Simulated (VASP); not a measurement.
# KCaF3 (Pm-3m) in VASP: a series of runs, part 2 of 3

VASP 6.6.1. The steps go on from the part before.

### Step 3. Single point, PBEsol

Input file INCAR:

```
ALGO = Normal ; EDIFF = 1E-6
ENCUT = 600 ; GGA = PS
GGA_COMPAT = False ; ISIF = 2
ISMEAR = 0 ; LASPH = True
LCHARG = True ; LELF = True
LREAL = False ; LVHAR = True
LWAVE = False ; NBANDS = 28
NELM = 120 ; PREC = Accurate
SIGMA = 0.01
```

Input file KPOINTS:

```
k-points
0
Gamma
  3 3 3
```

Input file POSCAR:

```
KCaF3
1.0
    4.4817260000      0.0000000000      0.0000000000
    0.0000000000      4.4817260000      0.0000000000
    0.0000000000      0.0000000000      4.4817260000
K Ca F
1 1 3
Direct
    0.5000000000      0.5000000000      0.5000000000
    0.0000000000      0.0000000000      0.0000000000
    0.0000000000      0.5000000000      0.0000000000
    0.0000000000      0.0000000000      0.5000000000
    0.5000000000      0.0000000000      0.0000000000
```

Potentials or basis: VASP PAW PBE potentials, release 64 (K_sv, Ca_sv, F).

Run with:

```sh
$ cat potpaw_PBE.64/K_sv/POTCAR potpaw_PBE.64/Ca_sv/POTCAR potpaw_PBE.64/F/POTCAR > POTCAR
$ mpirun -np 1 vasp_std > vasp.out
```

OUTCAR:

```text
EDIFF = 1E-6
   ENCUT = 600
   GGA = PS
   ISIF = 2
   ISMEAR = 0
   LASPH = True
   LREAL = False
   NELM = 120
   PREC = Accurate

 ion  position               nearest neighbor table
   1  0.500  0.500  0.500-
   2  0.000  0.000  0.000-   3 2.24   4 2.24   5 2.24   4 2.24   3 2.24   5 2.24
   3  0.000  0.500  0.000-   2 2.24   2 2.24
   4  0.000  0.000  0.500-   2 2.24   2 2.24
   5  0.500  0.000  0.000-   2 2.24   2 2.24

  LATTYP: Found a simple cubic cell.
 ALAT       =     4.4817260000

  Lattice vectors:

 A1 = (   4.4817260000,   0.0000000000,   0.0000000000)
 A2 = (   0.0000000000,   4.4817260000,   0.0000000000)
 A3 = (   0.0000000000,   0.0000000000,   4.4817260000)

Analysis of symmetry for initial positions (statically):
=====================================================================
 Subroutine PRICEL returns:
 Original cell was already a primitive cell.

 Routine SETGRP: Setting up the symmetry group for a
 simple cubic supercell.

 Subroutine GETGRP returns: Found 48 space group operations
 (whereof 48 operations were pure point group operations)
 out of a pool of 48 trial point group operations.

The static configuration has the point symmetry O_h .

Analysis of symmetry for dynamics (positions and initial velocities):
=====================================================================
 Subroutine PRICEL returns:
 Original cell was already a primitive cell.

 Routine SETGRP: Setting up the symmetry group for a
 simple cubic supercell.

 Subroutine GETGRP returns: Found 48 space group operations
 (whereof 48 operations were pure point group operations)
 out of a pool of 48 trial point group operations.

The dynamic configuration has the point symmetry O_h .

 Subroutine INISYM returns: Found 48 space group operations
 (whereof 48 operations are pure point group operations),
 and found     1 'primitive' translations

----------------------------------------------------------------------------------------

                                     Primitive cell

  volume of cell :      90.0194

  direct lattice vectors                    reciprocal lattice vectors
     4.481726000  0.000000000  0.000000000     0.223128322  0.000000000  0.000000000
     0.000000000  4.481726000  0.000000000     0.000000000  0.223128322  0.000000000
     0.000000000  0.000000000  4.481726000     0.000000000  0.000000000  0.223128322

  length of vectors
     4.481726000  4.481726000  4.481726000     0.223128322  0.223128322  0.223128322

  position of ions in fractional coordinates (direct lattice)
     0.500000000  0.500000000  0.500000000
     0.000000000  0.000000000  0.000000000
     0.000000000  0.500000000  0.000000000
     0.000000000  0.000000000  0.500000000
     0.500000000  0.000000000  0.000000000

  ion indices of the primitive-cell ions
   primitive index   ion index
                 1           1
                 2           2
                 3           3
                 4           4
                 5           5

----------------------------------------------------------------------------------------

 KPOINTS: k-points

Automatic generation of k-mesh.
 Grid dimensions read from file:
 generate k-points for:    3    3    3

 Generating k-lattice:

  Cartesian coordinates                     Fractional coordinates (reciprocal lattice)
     0.074376107  0.000000000  0.000000000     0.333333333  0.000000000  0.000000000
     0.000000000  0.074376107  0.000000000     0.000000000  0.333333333  0.000000000
     0.000000000  0.000000000  0.074376107     0.000000000  0.000000000  0.333333333

  Length of vectors
     0.074376107  0.074376107  0.074376107

  Shift w.r.t. Gamma in fractional coordinates (k-lattice)
     0.000000000  0.000000000  0.000000000

 Subroutine IBZKPT returns following result:
 ===========================================

 Found      4 irreducible k-points:

 Following reciprocal coordinates:
            Coordinates               Weight
  0.000000  0.000000  0.000000      1.000000
  0.333333  0.000000  0.000000      6.000000
  0.333333  0.333333  0.000000     12.000000
  0.333333  0.333333  0.333333      8.000000
   k-points           NKPTS =      4   k-points in BZ     NKDIM =      4   number of bands    NBANDS=     28
   number of dos      NEDOS =    301   number of ions     NIONS =      5
   total plane-waves  NPLWV =  46656
   dimension x,y,z NGX =    36 NGY =   36 NGZ =   36
   dimension x,y,z NGXF=    72 NGYF=   72 NGZF=   72
   ions per type =               1   1   3
   NGX,Y,Z   is equivalent  to a cutoff of  13.35, 13.35, 13.35 a.u.
   NGXF,Y,Z  is equivalent  to a cutoff of  26.71, 26.71, 26.71 a.u.
 SYSTEM =  unknown system
   PREC   = accura    normal or accurate (medium, high low for compatibility)
   ISTART =      0    job   : 0-new  1-cont  2-samecut
   ICHARG =      2    charge: 1-file 2-atom 10-const
   ISPIN  =      1    spin polarized calculation?
   LNONCOLLINEAR =      F non collinear calculations
   LSORBIT =      F    spin-orbit coupling
   LASPH  =      T    aspherical Exc in radial PAW
   ENCUT  =  600.0 eV  44.10 Ry    6.64 a.u.   8.95  8.95  8.95*2*pi/ulx,y,z
   NELM   =    120;   NELMIN=  2; NELMDL= -5     # of ELM steps
   EDIFF  = 0.1E-05   stopping-criterion for ELM
   LREAL  =      F    real-space projection
   EDIFFG = 0.1E-04   stopping-criterion for IOM
   NSW    =      0    number of steps for IOM
   IBRION =     -1    ionic relax: 0-MD 1-quasi-New 2-CG
   NFREE  =      0    steps in history (QN), initial steepest desc. (CG)
   ISIF   =      2    stress and relaxation
   ISYM   =      2    0-nonsym 1-usesym 2-fastsym
   POTIM  = 0.5000    time-step for ionic-motion
   TEBEG  =    0.0;   TEEND  =   0.0 temperature during run
   PSTRESS=    0.0 pullay stress
   NELECT =      40.0000    total number of electrons
   NUPDOWN=      -1.0000    fix difference up-down
   EMIN   =  10.00;   EMAX   =-10.00  energy-range for DOS
   EFERMI =   0.00;   METHOD = LEGACY
   ISMEAR =     0;   SIGMA  =   0.01  broadening in eV -4-tet -1-fermi 0-gaus
   EFERMI_NEDOS =   21; number of points for ismear=-14 and -15
   IALGO  =     38    algorithm
   IMIX   =      4    mixing-type and parameters
     AMIX     =   0.40;   BMIX     =  1.00
     AMIX_MAG =   1.60;   BMIX_MAG =  1.00
  volume/ion in A,a.u.               =      18.00       121.50
  Fermi-wavevector in a.u.,A,eV,Ry     =   1.249250  2.360741 21.233616  1.560627
  Thomas-Fermi vector in A             =   2.383300
   LORBIT       =      0    0 simple, 1 ext, 2 COOP (PROOUT), +10 PAW based schemes
   GGA     = PS    functional components
   LHFCALC =     F    Hartree Fock is set to
   AEXX    =    0.0000 exact exchange contribution
   IVDW    =     0    specifies the selected vdW correction
   LEPSILON=     F    determine dielectric tensor
   LRPA    =     F    only Hartree local field effects (RPA)
 non-spin polarized calculation
 Gauss-broadening in eV      SIGMA  =   0.01
  energy-cutoff  :      600.00
  volume of cell :       90.02
 maximum number of plane-waves:      3018
 NGX is ok and might be reduce to    36
   NGX = 17   NGY = 17   NGZ = 17

 number of electron      40.0000007 magnetization

 Free energy of the ion-electron system (eV)
  ---------------------------------------------------
  ext. energy  EPLUGINS =         0.00000000
  ---------------------------------------------------
  free energy    TOTEN  =       -26.26652533 eV

  energy without entropy =      -26.26652533  energy(sigma->0) =      -26.26652533

 E-fermi :  -2.6623     XC(G=0):  -8.6277

 val. band max:       -2.7816436446   @ k =   0.3333   0.3333   0.3333
 cond. band min:       3.3394523541   @ k =   0.0000   0.0000   0.0000
 fundamental gap:      6.1210959987
 Fermi energy:        -2.6622520724

 k-point     1 :       0.0000    0.0000    0.0000
  band No.  band energies     occupation
      1     -37.9854      2.00000
      2     -29.2236      2.00000
      3     -21.7599      2.00000
      4     -21.6469      2.00000
      5     -21.6469      2.00000
      6     -19.2212      2.00000
[... 20 lines left out ...]
     27       8.4133      0.00000
[... 71 lines left out ...]
      6     -18.6503      2.00000
[... 20 lines left out ...]
     27       8.8631      0.00000
     28       8.8674      0.00000

------------------------ aborting loop because EDIFF is reached ----------------------------------------

  FORCE on cell =-STRESS in cart. coord.  units (eV):
  Direction    XX          YY          ZZ          XY          YZ          ZX
  --------------------------------------------------------------------------------------
  -------------------------------------------------------------------------------------
  Total       -1.2625052     -1.2625052     -1.2625052      0.0000000      0.0000000      0.0000000
  in kB      -22.4702471    -22.4702471    -22.4702471      0.0000000      0.0000000      0.0000000
  external PRESSURE =     -22.4702471 kB  Pullay stress =       0.0000000 kB

 VOLUME and BASIS-vectors are now :
 -----------------------------------------------------------------------------
  energy-cutoff  :      600.00
  volume of cell :       90.02
      direct lattice vectors                 reciprocal lattice vectors
     4.481726000  0.000000000  0.000000000     0.223128322  0.000000000  0.000000000
     0.000000000  4.481726000  0.000000000     0.000000000  0.223128322  0.000000000
     0.000000000  0.000000000  4.481726000     0.000000000  0.000000000  0.223128322

 POSITION                                       TOTAL-FORCE (eV/Angst)
 -----------------------------------------------------------------------------------
      2.24086      2.24086      2.24086         0.000000      0.000000      0.000000
      0.00000      0.00000      0.00000         0.000000      0.000000      0.000000
      0.00000      2.24086      0.00000         0.000000      0.000000      0.000000
      0.00000      0.00000      2.24086         0.000000      0.000000      0.000000
      2.24086      0.00000      0.00000         0.000000      0.000000      0.000000
 -----------------------------------------------------------------------------------
    total drift:                                0.000000      0.000000     -0.000000

  FREE ENERGIE OF THE ION-ELECTRON SYSTEM (eV)
  ---------------------------------------------------
  free  energy   TOTEN  =       -26.2665253289 eV

  energy  without entropy=      -26.2665253289  energy(sigma->0) =      -26.26652533
```

OSZICAR:

```text
N       E                     dE             d eps       ncg     rms          rms(c)
DAV:   1     0.416424537812E+03    0.41642E+03   -0.22601E+04   224   0.154E+03
DAV:   2    -0.466879185342E-01   -0.41647E+03   -0.40797E+03   280   0.418E+02
DAV:   3    -0.268253632708E+02   -0.26779E+02   -0.26674E+02   280   0.108E+02
DAV:   4    -0.287594568283E+02   -0.19341E+01   -0.19311E+01   416   0.170E+01
DAV:   5    -0.287704388690E+02   -0.10982E-01   -0.10982E-01   276   0.160E+00    0.927E+00
DAV:   6    -0.264586943806E+02    0.23117E+01   -0.94265E+00   248   0.172E+01    0.399E+00
DAV:   7    -0.263400289022E+02    0.11867E+00   -0.43451E-01   336   0.460E+00    0.229E+00
DAV:   8    -0.262657682952E+02    0.74261E-01   -0.17858E-01   288   0.349E+00    0.433E-01
DAV:   9    -0.262661601682E+02   -0.39187E-03   -0.35339E-02   332   0.115E+00    0.243E-01
DAV:  10    -0.262664185873E+02   -0.25842E-03   -0.43361E-03   308   0.421E-01    0.116E-01
DAV:  11    -0.262664950553E+02   -0.76468E-04   -0.32139E-04   304   0.125E-01    0.325E-02
DAV:  12    -0.262665240598E+02   -0.29004E-04   -0.46304E-05   296   0.435E-02    0.602E-03
DAV:  13    -0.262665263485E+02   -0.22887E-05   -0.62073E-06   288   0.154E-02    0.694E-03
DAV:  14    -0.262665252255E+02    0.11230E-05   -0.42861E-06   232   0.122E-02    0.471E-04
DAV:  15    -0.262665253289E+02   -0.10336E-06   -0.15411E-07   148   0.318E-03
   1 F= -.26266525E+02 E0= -.26266525E+02  d E =-.207638E-64
```

stdout:

```text
POSCAR found type information on POSCAR K CaF
 POSCAR found :  3 types and       5 ions
 scaLAPACK will be used
 -----------------------------------------------------------------------------
|                                                                             |
|                                                                             |
|     You enforced a specific xc type in the INCAR file but a different       |
|     I HOPE YOU KNOW WHAT YOU ARE DOING!                                     |
|                                                                             |
 -----------------------------------------------------------------------------

 LDA part: xc-table for (Slater+PW92), standard interpolation
 POSCAR, INCAR and KPOINTS ok, starting setup
 FFT: planning ... GRIDC
 FFT: planning ... GRID_SOFT
 FFT: planning ... GRID
 WAVECAR not read
 entering main loop
```

Wall time 31 s (1 thread of Intel Xeon 8259CL, shared host); peak memory 0.21 GiB.

Results:

```yaml
Free_energy: -26.2665 eV
Pressure: -2.2 GPa
Band_gap_on_the_k_mesh: 6.12 eV (least direct gap 6.20 eV)
```

Levels at points of the mesh, in eV from the valence-band top:
| k point | band 16 | band 17 | band 18 | band 19 | band 20 | band 21 | band 22 | band 23 | band 24 | band 25 |
| --- | --- | --- | --- | --- | --- | --- | --- | --- | --- | --- |
| (0.00, 0.00, 0.00) | -0.28 | -0.28 | -0.07 | -0.07 | -0.07 | 6.12 | 8.91 | 8.91 | 8.91 | 9.13 |

Caveat: the k points lie up to 0.47 Å⁻¹ apart; the PAW data sets were made with another functional, which shifts forces and pressure a little; an odd mesh through Γ misses points on the zone boundary, where band edges can lie.

(Continued in part 3 of 3.)
